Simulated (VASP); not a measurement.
# YAu (Pm-3m) in VASP: notebook

YAu is run at these levels: r2SCAN; tasks: relaxation of the atoms.

All numbers are computed with VASP 6.6.1; they aren't measurements. Logs are shortened: lines on timing, memory, paths and dates and some standing lists are left out, and cuts for length are marked.

**1. The cell of the first run**

Symmetry: Pm-3m, No. 221, cubic system. The conventional cell has a = 3.633 Å, b = 3.633 Å, c = 3.633 Å, α = 90.00°, β = 90.00°, γ = 90.00°. Y (site symmetry m-3m) has 8 Au at 3.15 Å and 6 Y at 3.63 Å within 4.1 Å. Within 4.1 Å of Au (site symmetry m-3m) lie 8 Y at 3.15 Å and 6 Au at 3.63 Å.

**2. Relaxation of the atoms, r2SCAN**

POSCAR

```
YAu
1.0
    3.6334871700      0.0000000000      0.0000000000
    0.0000000000      3.6334871700      0.0000000000
    0.0000000000      0.0000000000      3.6334871700
Y Au
1 1
Direct
    0.5000000000      0.5000000000      0.5000000000
    0.0000000000      0.0000000000      0.0000000000
```

INCAR.step1

```
ALGO     = Normal         # electronic algorithm
EDIFF    = 1E-4           # SCF threshold, eV
ENCUT    = 520            # plane-wave cutoff, eV
GGA      = PE             # functional
ISMEAR   = -1             # smearing method
LASPH    = T              # aspherical terms in the spheres
LCHARG   = F              # write CHGCAR
LREAL    = F              # projectors in reciprocal space
LWAVE    = T              # write WAVECAR
NELM     = 80             # most SCF steps
PREC     = Accurate       # precision mode
SIGMA    = 0.1            # smearing width, eV
```

INCAR.step2

```
ALGO     = Normal         # electronic algorithm
EDIFF    = 1E-6           # SCF threshold, eV
EDIFFG   = -0.01          # ionic threshold
ENCUT    = 520            # plane-wave cutoff, eV
IBRION   = 2              # ionic algorithm
ISIF     = 2              # what is computed and relaxed
ISMEAR   = -1             # smearing method
ISTART   = 1            
LASPH    = T              # aspherical terms in the spheres
LCHARG   = F              # write CHGCAR
LMIXTAU  = T            
LREAL    = F              # projectors in reciprocal space
LWAVE    = F              # write WAVECAR
METAGGA  = R2SCAN         # meta-GGA
NELM     = 80             # most SCF steps
NSW      = 50             # ionic steps
PREC     = Accurate       # precision mode
SIGMA    = 0.1            # smearing width, eV
```

KPOINTS

```
k-points
0
Gamma
  9 9 9
```

Potentials or basis: VASP PAW PBE potentials, release 64 (Y_sv, Au).

Launch:

```sh
cat potpaw_PBE.64/Y_sv/POTCAR potpaw_PBE.64/Au/POTCAR > POTCAR
cp INCAR.step1 INCAR
mpirun -np 1 vasp_std > vasp.out
cp INCAR.step2 INCAR
mpirun -np 1 vasp_std > vasp.out
```

OUTCAR:

```text
EDIFF = 1E-6
   EDIFFG = -0.01
   ENCUT = 520
   IBRION = 2
   ISIF = 2
   ISMEAR = -1
   ISTART = 1
   LASPH = T
   LREAL = F
   METAGGA = R2SCAN
   NELM = 80
   NSW = 50
   PREC = Accurate

 ion  position               nearest neighbor table
   1  0.500  0.500  0.500-   2 3.15   2 3.15   2 3.15   2 3.15   2 3.15   2 3.15   2 3.15   2 3.15

   2  0.000  0.000  0.000-   1 3.15   1 3.15   1 3.15   1 3.15   1 3.15   1 3.15   1 3.15   1 3.15

  LATTYP: Found a simple cubic cell.
 ALAT       =     3.6334871700

  Lattice vectors:

 A1 = (   3.6334871700,   0.0000000000,   0.0000000000)
 A2 = (   0.0000000000,   3.6334871700,   0.0000000000)
 A3 = (   0.0000000000,   0.0000000000,   3.6334871700)

Analysis of symmetry for initial positions (statically):
=====================================================================
 Subroutine PRICEL returns:
 Original cell was already a primitive cell.

 Routine SETGRP: Setting up the symmetry group for a
 simple cubic supercell.

 Subroutine GETGRP returns: Found 48 space group operations
 (whereof 48 operations were pure point group operations)
 out of a pool of 48 trial point group operations.

The static configuration has the point symmetry O_h .

Analysis of symmetry for dynamics (positions and initial velocities):
=====================================================================
 Subroutine PRICEL returns:
 Original cell was already a primitive cell.

 Routine SETGRP: Setting up the symmetry group for a
 simple cubic supercell.

 Subroutine GETGRP returns: Found 48 space group operations
 (whereof 48 operations were pure point group operations)
 out of a pool of 48 trial point group operations.

The dynamic configuration has the point symmetry O_h .

 Subroutine INISYM returns: Found 48 space group operations
 (whereof 48 operations are pure point group operations),
 and found     1 'primitive' translations

----------------------------------------------------------------------------------------

                                     Primitive cell

  volume of cell :      47.9701

  direct lattice vectors                    reciprocal lattice vectors
     3.633487170  0.000000000  0.000000000     0.275217705  0.000000000  0.000000000
     0.000000000  3.633487170  0.000000000     0.000000000  0.275217705  0.000000000
     0.000000000  0.000000000  3.633487170     0.000000000  0.000000000  0.275217705

  length of vectors
     3.633487170  3.633487170  3.633487170     0.275217705  0.275217705  0.275217705

  position of ions in fractional coordinates (direct lattice)
     0.500000000  0.500000000  0.500000000
     0.000000000  0.000000000  0.000000000

  ion indices of the primitive-cell ions
   primitive index   ion index
                 1           1
                 2           2

----------------------------------------------------------------------------------------

 KPOINTS: k-points

Automatic generation of k-mesh.
 Grid dimensions read from file:
 generate k-points for:    9    9    9

 Generating k-lattice:

  Cartesian coordinates                     Fractional coordinates (reciprocal lattice)
     0.030579745  0.000000000  0.000000000     0.111111111  0.000000000  0.000000000
     0.000000000  0.030579745  0.000000000     0.000000000  0.111111111  0.000000000
     0.000000000  0.000000000  0.030579745     0.000000000  0.000000000  0.111111111

  Length of vectors
     0.030579745  0.030579745  0.030579745

  Shift w.r.t. Gamma in fractional coordinates (k-lattice)
     0.000000000  0.000000000  0.000000000

 Subroutine IBZKPT returns following result:
 ===========================================

 Found     35 irreducible k-points:

 Following reciprocal coordinates:
            Coordinates               Weight
  0.000000  0.000000  0.000000      1.000000
  0.111111  0.000000  0.000000      6.000000
  0.222222  0.000000  0.000000      6.000000
  0.333333  0.000000  0.000000      6.000000
  0.444444  0.000000  0.000000      6.000000
  0.111111  0.111111  0.000000     12.000000
[... 16 lines left out ...]
  0.333333  0.333333  0.111111     24.000000
  0.444444  0.333333  0.111111     48.000000
 [... further k-points ...]
   k-points           NKPTS =     35   k-points in BZ     NKDIM =     35   number of bands    NBANDS=     15
   number of dos      NEDOS =    301   number of ions     NIONS =      2
   total plane-waves  NPLWV =  21952
   dimension x,y,z NGX =    28 NGY =   28 NGZ =   28
   dimension x,y,z NGXF=    56 NGYF=   56 NGZF=   56
   ions per type =               1   1
   NGX,Y,Z   is equivalent  to a cutoff of  12.81, 12.81, 12.81 a.u.
   NGXF,Y,Z  is equivalent  to a cutoff of  25.62, 25.62, 25.62 a.u.
 SYSTEM =  unknown system
   PREC   = accura    normal or accurate (medium, high low for compatibility)
   ISTART =      1    job   : 0-new  1-cont  2-samecut
   ICHARG =      0    charge: 1-file 2-atom 10-const
   ISPIN  =      1    spin polarized calculation?
   LNONCOLLINEAR =      F non collinear calculations
   LSORBIT =      F    spin-orbit coupling
   LASPH  =      T    aspherical Exc in radial PAW
   ENCUT  =  520.0 eV  38.22 Ry    6.18 a.u.   6.76  6.76  6.76*2*pi/ulx,y,z
   NELM   =     80;   NELMIN=  2; NELMDL=  0     # of ELM steps
   EDIFF  = 0.1E-05   stopping-criterion for ELM
   LREAL  =      F    real-space projection
   EDIFFG = -.1E-01   stopping-criterion for IOM
   NSW    =     50    number of steps for IOM
   IBRION =      2    ionic relax: 0-MD 1-quasi-New 2-CG
   NFREE  =      1    steps in history (QN), initial steepest desc. (CG)
   ISIF   =      2    stress and relaxation
   ISYM   =      2    0-nonsym 1-usesym 2-fastsym
   POTIM  = 0.5000    time-step for ionic-motion
   TEBEG  =    0.0;   TEEND  =   0.0 temperature during run
   PSTRESS=    0.0 pullay stress
   NELECT =      22.0000    total number of electrons
   NUPDOWN=      -1.0000    fix difference up-down
   EMIN   =  10.00;   EMAX   =-10.00  energy-range for DOS
   EFERMI =   0.00;   METHOD = LEGACY
   ISMEAR =    -1;   SIGMA  =   0.10  broadening in eV -4-tet -1-fermi 0-gaus
   EFERMI_NEDOS =   21; number of points for ismear=-14 and -15
   IALGO  =     38    algorithm
   IMIX   =      4    mixing-type and parameters
     AMIX     =   0.40;   BMIX     =  1.00
     AMIX_MAG =   1.60;   BMIX_MAG =  1.00
  volume/ion in A,a.u.               =      23.99       161.86
  Fermi-wavevector in a.u.,A,eV,Ry     =   1.262483  2.385746 21.685816  1.593863
  Thomas-Fermi vector in A             =   2.395889
   LORBIT       =      0    0 simple, 1 ext, 2 COOP (PROOUT), +10 PAW based schemes
   METAGGA = R2SCAN    functional components
   LHFCALC =     F    Hartree Fock is set to
   AEXX    =    0.0000 exact exchange contribution
   IVDW    =     0    specifies the selected vdW correction
   LEPSILON=     F    determine dielectric tensor
   LRPA    =     F    only Hartree local field effects (RPA)
 conjugate gradient relaxation of ions
 non-spin polarized calculation
  energy-cutoff  :      520.00
  volume of cell :       47.97
 maximum number of plane-waves:      1316
 NGX is ok and might be reduce to    28
   NGX = 13   NGY = 13   NGZ = 13

 number of electron      21.9999996 magnetization

 Free energy of the ion-electron system (eV)
  ---------------------------------------------------
  ext. energy  EPLUGINS =         0.00000000
  ---------------------------------------------------
  free energy    TOTEN  =       -72.76148319 eV

  energy without entropy =      -72.72344062  energy(sigma->0) =      -72.74246190

 E-fermi :   5.7801     XC(G=0): -11.5333

 val. band max:        5.7339457611   @ k =   0.4444   0.3333   0.2222
 cond. band min:       5.8320887528   @ k =   0.3333   0.3333   0.2222
 fundamental gap:      0.0981429917
 Fermi energy:         5.7800549870

 k-point     1 :       0.0000    0.0000    0.0000
  band No.  band energies     occupation
      1     -39.0090      2.00000
      2     -18.1952      2.00000
      3     -18.1952      2.00000
      4     -18.1952      2.00000
      5      -1.8453      2.00000
      6       0.1297      2.00000
      7       0.1297      2.00000
      8       1.2721      2.00000
      9       1.2721      2.00000
     10       1.2721      2.00000
     11       6.9130      0.00002
     12       6.9130      0.00002
     13      10.2668      0.00000
     14      10.2668      0.00000
     15      10.2668      0.00000

 k-point     2 :       0.1111    0.0000    0.0000
  band No.  band energies     occupation
      1     -39.0067      2.00000
      2     -18.2299      2.00000
      3     -18.1929      2.00000
      4     -18.1929      2.00000
      5      -1.6509      2.00000
      6       0.1714      2.00000
      7       0.2260      2.00000
      8       1.2493      2.00000
      9       1.2493      2.00000
     10       1.2883      2.00000
     11       6.8270      0.00006
     12       6.8689      0.00004
     13       9.4314      0.00000
     14       9.4314      0.00000
     15      10.2130      0.00000

 k-point     3 :       0.2222    0.0000    0.0000
  band No.  band energies     occupation
      1     -39.0009      2.00000
      2     -18.3164      2.00000
      3     -18.1871      2.00000
      4     -18.1871      2.00000
      5      -1.1073      2.00000
      6       0.2812      2.00000
      7       0.5009      2.00000
      8       1.1930      2.00000
      9       1.1930      2.00000
     10       1.3299      2.00000
     11       6.3399      0.00738
     12       6.6046      0.00052
     13       8.4431      0.00000
     14       8.4431      0.00000
     15       9.9897      0.00000
[... 343 lines left out ...]
 k-point    23 :       0.3333    0.3333    0.1111
  band No.  band energies     occupation
      1     -38.9784      2.00000
      2     -18.3805      2.00000
      3     -18.3690      2.00000
      4     -18.1909      2.00000
      5       0.1266      2.00000
      6       0.4773      2.00000
      7       0.8695      2.00000
      8       0.9823      2.00000
      9       1.3589      2.00000
     10       1.7460      2.00000
     11       5.5535      1.81204
     12       6.1829      0.03500
     13       7.6037      0.00000
     14       8.5788      0.00000
     15       9.3733      0.00000

 k-point    24 :       0.4444    0.3333    0.1111
  band No.  band energies     occupation
      1     -38.9744      2.00000
      2     -18.4312      2.00000
      3     -18.3650      2.00000
      4     -18.1848      2.00000
      5       0.1657      2.00000
      6       0.3362      2.00000
      7       0.8263      2.00000
      8       0.8931      2.00000
      9       1.4999      2.00000
     10       2.4693      2.00000
     11       4.9169      1.99964
     12       6.2244      0.02324
     13       7.5877      0.00000
     14       9.1484      0.00000
     15       9.5619      0.00000

 [... further k-points ...]
[... 5 lines left out ...]
  --------------------------------------------------------------------------------------
  -------------------------------------------------------------------------------------
  Total       -1.0306309     -1.0306309     -1.0306309      0.0000000      0.0000000      0.0000000
  in kB      -34.4225333    -34.4225333    -34.4225333      0.0000000      0.0000000      0.0000000
  external PRESSURE =     -34.4225333 kB  Pullay stress =       0.0000000 kB

 VOLUME and BASIS-vectors are now :
 -----------------------------------------------------------------------------
  energy-cutoff  :      520.00
  volume of cell :       47.97
      direct lattice vectors                 reciprocal lattice vectors
     3.633487170  0.000000000  0.000000000     0.275217705  0.000000000  0.000000000
     0.000000000  3.633487170  0.000000000     0.000000000  0.275217705  0.000000000
     0.000000000  0.000000000  3.633487170     0.000000000  0.000000000  0.275217705

 POSITION                                       TOTAL-FORCE (eV/Angst)
 -----------------------------------------------------------------------------------
      1.81674      1.81674      1.81674         0.000000      0.000000      0.000000
      0.00000      0.00000      0.00000         0.000000      0.000000      0.000000
 -----------------------------------------------------------------------------------
    total drift:                                0.000000      0.000000      0.000000

  FREE ENERGIE OF THE ION-ELECTRON SYSTEM (eV)
  ---------------------------------------------------
  free  energy   TOTEN  =       -72.7614831930 eV

  energy  without entropy=      -72.7234406156  energy(sigma->0) =      -72.74246190

 reached required accuracy - stopping structural energy minimisation
```

Run time: 2.1 min. Hardware: 1 thread of AMD EPYC (Zen 3), shared host; peak memory 0.17 GiB.

What came out:

- Free energy: -72.7615 eV
- Pressure after relaxing: -3.4 GPa
- Band gap on the k mesh: zero (bands 11 and 12 overlap by 2.59 eV)

Final structure:
```
Y Au
1.0
     3.63349    0.00000    0.00000
     0.00000    3.63349    0.00000
     0.00000    0.00000    3.63349
Y Au
1 1
Cartesian
  1.8167 1.8167 1.8167
  0.0000 0.0000 0.0000
```

Levels at points of the mesh, in eV from the Fermi level:
```
           k point  band 7  band 8  band 9  band 10  band 11  band 12  band 13  band 14  band 15
(0.00, 0.00, 0.00)   -5.65   -4.51   -4.51    -4.51     1.13     1.13     4.49     4.49     4.49
```

Caveat: the relaxation stopped at its first step, so nothing moved; the PAW data sets were made with another functional, which shifts forces and pressure a little; spin-orbit coupling is left out, which moves the levels of the heavy elements.

**3. Relaxation of the atoms, r2SCAN**

This run uses another cell than the first one, of 24.45 Å³/atom.

POSCAR

```
YAu
1.0
    3.6566310300      0.0000000000      0.0000000000
    0.0000000000      3.6566310300      0.0000000000
    0.0000000000      0.0000000000      3.6566310300
Y Au
1 1
Direct
    0.5000000000      0.5000000000      0.5000000000
    0.0000000000      0.0000000000      0.0000000000
```

INCAR.step1

```
SYSTEM = YAu
PREC = Accurate
ENCUT = 520
ISMEAR = -1
SIGMA = 0.1
LREAL = .False.
LASPH = .True.
NELM = 80
GGA = PE
ALGO = Normal
EDIFF = 1E-4
LWAVE = .True.
LCHARG = .False.
```

INCAR.step2

```
SYSTEM = YAu
PREC = Accurate
ENCUT = 520
EDIFF = 1E-6
ISMEAR = -1
SIGMA = 0.1
LREAL = .False.
LASPH = .True.
NELM = 80
ALGO = Normal
ISIF = 2
LWAVE = .False.
LCHARG = .False.
METAGGA = R2SCAN
LMIXTAU = .True.
IBRION = 2
NSW = 50
EDIFFG = -0.01
ISTART = 1
```

KPOINTS

```
Automatic mesh
0
Gamma
  9 9 9
  0 0 0
```

Potentials or basis: VASP PAW PBE potentials, release 64 (Y_sv, Au).

Launch:

```sh
cat potpaw_PBE.64/Y_sv/POTCAR potpaw_PBE.64/Au/POTCAR > POTCAR
cp INCAR.step1 INCAR
mpirun -np 1 vasp_std > vasp.out
cp INCAR.step2 INCAR
mpirun -np 1 vasp_std > vasp.out
```

Wall time 2.9 min (1 thread of AMD EPYC (Zen 3), shared host); peak memory 0.17 GiB.

It converged, with:

- Free energy: -72.7378 eV
- Pressure after relaxing: -4.9 GPa
- Band gap on the k mesh: zero (bands 11 and 12 overlap by 2.52 eV)

Final structure:
```
Y Au
1.0
     3.65663    0.00000    0.00000
     0.00000    3.65663    0.00000
     0.00000    0.00000    3.65663
Y Au
1 1
Cartesian
  1.8283 1.8283 1.8283
  0.0000 0.0000 0.0000
```

Levels at points of the mesh, in eV from the Fermi level:
```
           k point  band 8  band 9  band 10  band 11  band 12  band 13  band 14  band 15
(0.00, 0.00, 0.00)   -4.45   -4.45    -4.45     1.11     1.11     4.40     4.40     4.40
```

Caveat: the relaxation stopped at its first step, so nothing moved; the PAW data sets were made with another functional, which shifts forces and pressure a little; spin-orbit coupling is left out, which moves the levels of the heavy elements.

The gap in the log of VASP goes by the Fermi energy; the results here count the filled bands.